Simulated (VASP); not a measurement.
# ScIr (Pm-3m) in VASP: single point with r2SCAN

Aim: the single point of ScIr with r2SCAN.

Program: VASP 6.6.1. These are calculated values, not measurements. Logs are shortened: lines on timing, memory, paths and dates and some standing lists are left out, and cuts for length are marked.

### 1 The structure

Symmetry: Pm-3m, No. 221, cubic system. The conventional cell has a = 3.212 Å, b = 3.212 Å, c = 3.212 Å, α = 90.00°, β = 90.00°, γ = 90.00°. Sc (site symmetry m-3m) has 8 Ir at 2.78 Å as nearest neighbours. Ir (site symmetry m-3m) is surrounded by 8 Sc at 2.78 Å.

### 2 Single point, r2SCAN

The input, POSCAR:

```
ScIr
1.0
    3.2120217432      0.0000000000      0.0000000000
    0.0000000000      3.2120217432      0.0000000000
    0.0000000000      0.0000000000      3.2120217432
Sc Ir
1 1
Direct
    0.5000000000      0.5000000000      0.5000000000
    0.0000000000      0.0000000000      0.0000000000
```

The input, INCAR.step1:

```
SYSTEM = ScIr
  PREC = Accurate
  ENCUT = 520
  ISMEAR = 0
  SIGMA = 0.1
  LREAL = .FALSE.
  LASPH = .TRUE.
  NELM = 100
  NBANDS = 17
  GGA = PE
  ALGO = Normal
  EDIFF = 1E-4
  LWAVE = .TRUE.
  LCHARG = .FALSE.
```

The input, INCAR.step2:

```
SYSTEM = ScIr
  PREC = Accurate
  ENCUT = 520
  EDIFF = 1E-7
  ISMEAR = 0
  SIGMA = 0.1
  LREAL = .FALSE.
  LASPH = .TRUE.
  NELM = 100
  ALGO = Normal
  ISIF = 2
  LWAVE = .FALSE.
  LCHARG = .FALSE.
  METAGGA = R2SCAN
  LMIXTAU = .TRUE.
  NBANDS = 17
  ISTART = 1
```

The input, KPOINTS:

```
regular mesh
0
G
  14 14 14
  0 0 0
```

Potentials or basis: VASP PAW PBE potentials, release 64 (Sc_sv, Ir).

On the command line:

```
cat potpaw_PBE.64/Sc_sv/POTCAR potpaw_PBE.64/Ir/POTCAR > POTCAR
cp INCAR.step1 INCAR
mpirun -np 1 vasp_std > vasp.out
cp INCAR.step2 INCAR
mpirun -np 1 vasp_std > vasp.out
```

OUTCAR:

```text
SYSTEM = ScIr
   PREC = Accurate
   ENCUT = 520
   EDIFF = 1E-7
   ISMEAR = 0
   LREAL = .FALSE.
   LASPH = .TRUE.
   NELM = 100
   ISIF = 2
   METAGGA = R2SCAN
   ISTART = 1

 ion  position               nearest neighbor table
   1  0.500  0.500  0.500-   2 2.78   2 2.78   2 2.78   2 2.78   2 2.78   2 2.78   2 2.78   2 2.78

   2  0.000  0.000  0.000-   1 2.78   1 2.78   1 2.78   1 2.78   1 2.78   1 2.78   1 2.78   1 2.78

  LATTYP: Found a simple cubic cell.
 ALAT       =     3.2120217432

  Lattice vectors:

 A1 = (   3.2120217432,   0.0000000000,   0.0000000000)
 A2 = (   0.0000000000,   3.2120217432,   0.0000000000)
 A3 = (   0.0000000000,   0.0000000000,   3.2120217432)

Analysis of symmetry for initial positions (statically):
=====================================================================
 Subroutine PRICEL returns:
 Original cell was already a primitive cell.

 Routine SETGRP: Setting up the symmetry group for a
 simple cubic supercell.

 Subroutine GETGRP returns: Found 48 space group operations
 (whereof 48 operations were pure point group operations)
 out of a pool of 48 trial point group operations.

The static configuration has the point symmetry O_h .

Analysis of symmetry for dynamics (positions and initial velocities):
=====================================================================
 Subroutine PRICEL returns:
 Original cell was already a primitive cell.

 Routine SETGRP: Setting up the symmetry group for a
 simple cubic supercell.

 Subroutine GETGRP returns: Found 48 space group operations
 (whereof 48 operations were pure point group operations)
 out of a pool of 48 trial point group operations.

The dynamic configuration has the point symmetry O_h .

 Subroutine INISYM returns: Found 48 space group operations
 (whereof 48 operations are pure point group operations),
 and found     1 'primitive' translations

----------------------------------------------------------------------------------------

                                     Primitive cell

  volume of cell :      33.1387

  direct lattice vectors                    reciprocal lattice vectors
     3.212021743  0.000000000  0.000000000     0.311330396  0.000000000  0.000000000
     0.000000000  3.212021743  0.000000000     0.000000000  0.311330396  0.000000000
     0.000000000  0.000000000  3.212021743     0.000000000  0.000000000  0.311330396

  length of vectors
     3.212021743  3.212021743  3.212021743     0.311330396  0.311330396  0.311330396

  position of ions in fractional coordinates (direct lattice)
     0.500000000  0.500000000  0.500000000
     0.000000000  0.000000000  0.000000000

  ion indices of the primitive-cell ions
   primitive index   ion index
                 1           1
                 2           2

----------------------------------------------------------------------------------------

 KPOINTS: regular mesh

Automatic generation of k-mesh.
 Grid dimensions read from file:
 generate k-points for:   14   14   14

 Generating k-lattice:

  Cartesian coordinates                     Fractional coordinates (reciprocal lattice)
     0.022237885  0.000000000  0.000000000     0.071428571  0.000000000  0.000000000
     0.000000000  0.022237885  0.000000000     0.000000000  0.071428571  0.000000000
     0.000000000  0.000000000  0.022237885     0.000000000  0.000000000  0.071428571

  Length of vectors
     0.022237885  0.022237885  0.022237885

  Shift w.r.t. Gamma in fractional coordinates (k-lattice)
     0.000000000  0.000000000  0.000000000

 Subroutine IBZKPT returns following result:
 ===========================================

 Found    120 irreducible k-points:

 Following reciprocal coordinates:
            Coordinates               Weight
  0.000000  0.000000  0.000000      1.000000
  0.071429  0.000000  0.000000      6.000000
  0.142857  0.000000  0.000000      6.000000
  0.214286  0.000000  0.000000      6.000000
  0.285714  0.000000  0.000000      6.000000
  0.357143  0.000000  0.000000      6.000000
[... 16 lines left out ...]
  0.285714  0.214286  0.000000     24.000000
  0.357143  0.214286  0.000000     24.000000
 [... further k-points ...]
   k-points           NKPTS =    120   k-points in BZ     NKDIM =    120   number of bands    NBANDS=     17
   number of dos      NEDOS =    301   number of ions     NIONS =      2
   total plane-waves  NPLWV =  13824
   dimension x,y,z NGX =    24 NGY =   24 NGZ =   24
   dimension x,y,z NGXF=    48 NGYF=   48 NGZF=   48
   ions per type =               1   1
   NGX,Y,Z   is equivalent  to a cutoff of  12.42, 12.42, 12.42 a.u.
   NGXF,Y,Z  is equivalent  to a cutoff of  24.84, 24.84, 24.84 a.u.
 SYSTEM =  ScIr
   PREC   = accura    normal or accurate (medium, high low for compatibility)
   ISTART =      1    job   : 0-new  1-cont  2-samecut
   ICHARG =      0    charge: 1-file 2-atom 10-const
   ISPIN  =      1    spin polarized calculation?
   LNONCOLLINEAR =      F non collinear calculations
   LSORBIT =      F    spin-orbit coupling
   LASPH  =      T    aspherical Exc in radial PAW
   ENCUT  =  520.0 eV  38.22 Ry    6.18 a.u.   5.97  5.97  5.97*2*pi/ulx,y,z
   NELM   =    100;   NELMIN=  2; NELMDL=  0     # of ELM steps
   EDIFF  = 0.1E-06   stopping-criterion for ELM
   LREAL  =      F    real-space projection
   EDIFFG = 0.1E-05   stopping-criterion for IOM
   NSW    =      0    number of steps for IOM
   IBRION =     -1    ionic relax: 0-MD 1-quasi-New 2-CG
   NFREE  =      0    steps in history (QN), initial steepest desc. (CG)
   ISIF   =      2    stress and relaxation
   ISYM   =      2    0-nonsym 1-usesym 2-fastsym
   POTIM  = 0.5000    time-step for ionic-motion
   TEBEG  =    0.0;   TEEND  =   0.0 temperature during run
   PSTRESS=    0.0 pullay stress
   NELECT =      20.0000    total number of electrons
   NUPDOWN=      -1.0000    fix difference up-down
   EMIN   =  10.00;   EMAX   =-10.00  energy-range for DOS
   EFERMI =   0.00;   METHOD = LEGACY
   ISMEAR =     0;   SIGMA  =   0.10  broadening in eV -4-tet -1-fermi 0-gaus
   EFERMI_NEDOS =   21; number of points for ismear=-14 and -15
   IALGO  =     38    algorithm
   IMIX   =      4    mixing-type and parameters
     AMIX     =   0.40;   BMIX     =  1.00
     AMIX_MAG =   1.60;   BMIX_MAG =  1.00
  volume/ion in A,a.u.               =      16.57       111.82
  Fermi-wavevector in a.u.,A,eV,Ry     =   1.383480  2.614399 26.041797  1.914018
  Thomas-Fermi vector in A             =   2.508074
   LORBIT       =      0    0 simple, 1 ext, 2 COOP (PROOUT), +10 PAW based schemes
   METAGGA = R2SCAN    functional components
   LHFCALC =     F    Hartree Fock is set to
   AEXX    =    0.0000 exact exchange contribution
   IVDW    =     0    specifies the selected vdW correction
   LEPSILON=     F    determine dielectric tensor
   LRPA    =     F    only Hartree local field effects (RPA)
 non-spin polarized calculation
 Gauss-broadening in eV      SIGMA  =   0.10
  energy-cutoff  :      520.00
  volume of cell :       33.14
 maximum number of plane-waves:       912
 NGX is ok and might be reduce to    24
   NGX = 11   NGY = 11   NGZ = 11

 number of electron      20.0000007 magnetization

 Free energy of the ion-electron system (eV)
  ---------------------------------------------------
  ext. energy  EPLUGINS =         0.00000000
  ---------------------------------------------------
  free energy    TOTEN  =       -66.01924731 eV

  energy without entropy =      -66.01573642  energy(sigma->0) =      -66.01749187

 E-fermi :   7.3065     XC(G=0): -13.3231

 val. band max:        7.2963179656   @ k =   0.5000   0.4286   0.3571
 cond. band min:       7.3349502813   @ k =   0.5000   0.4286   0.2857
 fundamental gap:      0.0386323157
 Fermi energy:         7.3064677963

 k-point     1 :       0.0000    0.0000    0.0000
  band No.  band energies     occupation
      1     -44.0982      2.00000
      2     -21.6614      2.00000
      3     -21.6614      2.00000
      4     -21.6614      2.00000
      5      -1.1400      2.00000
      6       2.1267      2.00000
[... 9 lines left out ...]
     16      15.7856      0.00000
     17      15.7856      0.00000

 k-point     2 :       0.0714    0.0000    0.0000
  band No.  band energies     occupation
      1     -44.0967      2.00000
      2     -21.6769      2.00000
      3     -21.6608      2.00000
      4     -21.6608      2.00000
      5      -1.0343      2.00000
      6       2.1690      2.00000
[... 9 lines left out ...]
     16      15.3862      0.00000
     17      16.1654      0.00000

 k-point     3 :       0.1429    0.0000    0.0000
  band No.  band energies     occupation
      1     -44.0926      2.00000
      2     -21.7201      2.00000
      3     -21.6591      2.00000
      4     -21.6591      2.00000
      5      -0.7260      2.00000
      6       2.2924      2.00000
[... 9 lines left out ...]
     16      14.4340      0.00000
     17      17.1027      0.00000

 k-point     4 :       0.2143    0.0000    0.0000
  band No.  band energies     occupation
      1     -44.0865      2.00000
      2     -21.7818      2.00000
      3     -21.6567      2.00000
      4     -21.6567      2.00000
      5      -0.2433      2.00000
      6       2.4852      2.00000
[... 9 lines left out ...]
     16      13.3689      0.00000
     17      18.3312      0.00000

 k-point     5 :       0.2857    0.0000    0.0000
  band No.  band energies     occupation
      1     -44.0797      2.00000
      2     -21.8496      2.00000
      3     -21.6540      2.00000
      4     -21.6540      2.00000
      5       0.3589      2.00000
      6       2.7245      2.00000
[... 9 lines left out ...]
     16      12.6001      0.00000
     17      19.7068      0.00000

 k-point     6 :       0.3571    0.0000    0.0000
  band No.  band energies     occupation
      1     -44.0736      2.00000
      2     -21.9100      2.00000
      3     -21.6516      2.00000
      4     -21.6516      2.00000
      5       0.9837      2.00000
      6       2.9713      2.00000
[... 9 lines left out ...]
     16      12.3246      0.00000
     17      21.1292      0.00000

 k-point     7 :       0.4286    0.0000    0.0000
  band No.  band energies     occupation
      1     -44.0694      2.00000
      2     -21.9514      2.00000
      3     -21.6499      2.00000
      4     -21.6499      2.00000
      5       1.4780      2.00000
      6       3.1661      2.00000
[... 9 lines left out ...]
     16      12.3257      0.00000
     17      22.4402      0.00000

 k-point     8 :       0.5000    0.0000    0.0000
  band No.  band energies     occupation
      1     -44.0679      2.00000
      2     -21.9661      2.00000
      3     -21.6493      2.00000
      4     -21.6493      2.00000
      5       1.6693      2.00000
      6       3.2420      2.00000
[... 9 lines left out ...]
     16      12.3539      0.00000
     17      23.0157      0.00000
[... 203 lines left out ...]
      1     -44.0692      2.00000
      2     -21.8992      2.00000
      3     -21.7007      2.00000
      4     -21.6460      2.00000
      5       1.2177      2.00000
      6       3.0783      2.00000
[... 9 lines left out ...]
     16      12.5726      0.00000
     17      18.8543      0.00000

 k-point    20 :       0.4286    0.1429    0.0000
  band No.  band energies     occupation
      1     -44.0652      2.00000
      2     -21.9390      2.00000
      3     -21.6978      2.00000
      4     -21.6437      2.00000
      5       1.6577      2.00000
      6       3.2693      2.00000
[... 9 lines left out ...]
     16      12.3701      0.00000
     17      19.6465      0.00000

 k-point    21 :       0.5000    0.1429    0.0000
  band No.  band energies     occupation
      1     -44.0637      2.00000
      2     -21.9531      2.00000
      3     -21.6967      2.00000
      4     -21.6429      2.00000
      5       1.8312      2.00000
      6       3.4324      2.00000
[... 9 lines left out ...]
     16      12.3408      0.00000
     17      19.9986      0.00000

 k-point    22 :       0.2143    0.2143    0.0000
  band No.  band energies     occupation
      1     -44.0759      2.00000
      2     -21.7814      2.00000
      3     -21.7549      2.00000
      4     -21.6487      2.00000
      5       0.5067      2.00000
      6       2.8023      2.00000
[... 9 lines left out ...]
     16      14.3621      0.00000
     17      16.2035      0.00000

 k-point    23 :       0.2857    0.2143    0.0000
  band No.  band energies     occupation
      1     -44.0698      2.00000
      2     -21.8334      2.00000
      3     -21.7580      2.00000
      4     -21.6441      2.00000
      5       0.9713      2.00000
      6       2.9336      2.00000
[... 9 lines left out ...]
     16      13.5534      0.00000
     17      16.7236      0.00000

 k-point    24 :       0.3571    0.2143    0.0000
  band No.  band energies     occupation
      1     -44.0644      2.00000
      2     -21.8879      2.00000
      3     -21.7525      2.00000
      4     -21.6400      2.00000
      5       1.4187      2.00000
      6       3.0162      2.00000
[... 9 lines left out ...]
     16      12.7715      0.00000
     17      17.5154      0.00000

 [... further k-points ...]
[... 5 lines left out ...]
  --------------------------------------------------------------------------------------
  -------------------------------------------------------------------------------------
  Total        0.2101389      0.2101389      0.2101389      0.0000000      0.0000000     -0.0000000
  in kB       10.1597192     10.1597192     10.1597192      0.0000000      0.0000000     -0.0000000
  external PRESSURE =      10.1597192 kB  Pullay stress =       0.0000000 kB

 VOLUME and BASIS-vectors are now :
 -----------------------------------------------------------------------------
  energy-cutoff  :      520.00
  volume of cell :       33.14
      direct lattice vectors                 reciprocal lattice vectors
     3.212021743  0.000000000  0.000000000     0.311330396  0.000000000  0.000000000
     0.000000000  3.212021743  0.000000000     0.000000000  0.311330396  0.000000000
     0.000000000  0.000000000  3.212021743     0.000000000  0.000000000  0.311330396

 POSITION                                       TOTAL-FORCE (eV/Angst)
 -----------------------------------------------------------------------------------
      1.60601      1.60601      1.60601         0.000000      0.000000      0.000000
      0.00000      0.00000      0.00000         0.000000      0.000000      0.000000
 -----------------------------------------------------------------------------------
    total drift:                                0.000000      0.000000     -0.000000

  FREE ENERGIE OF THE ION-ELECTRON SYSTEM (eV)
  ---------------------------------------------------
  free  energy   TOTEN  =       -66.0192473135 eV

  energy  without entropy=      -66.0157364171  energy(sigma->0) =      -66.01749187
```

Wall time 5.2 min (1 thread of AMD EPYC 7R43 (Zen 3), shared host); peak memory 0.17 GiB.

What came out:

```yaml
Free_energy: -66.0192 eV
Pressure: 1.0 GPa
Band_gap_on_the_k_mesh: none (metal or under the smearing width)
```

Caveat: the PAW data sets were made with another functional, which shifts forces and pressure a little. The run has no spin-orbit coupling, so splittings on Ir are missing.
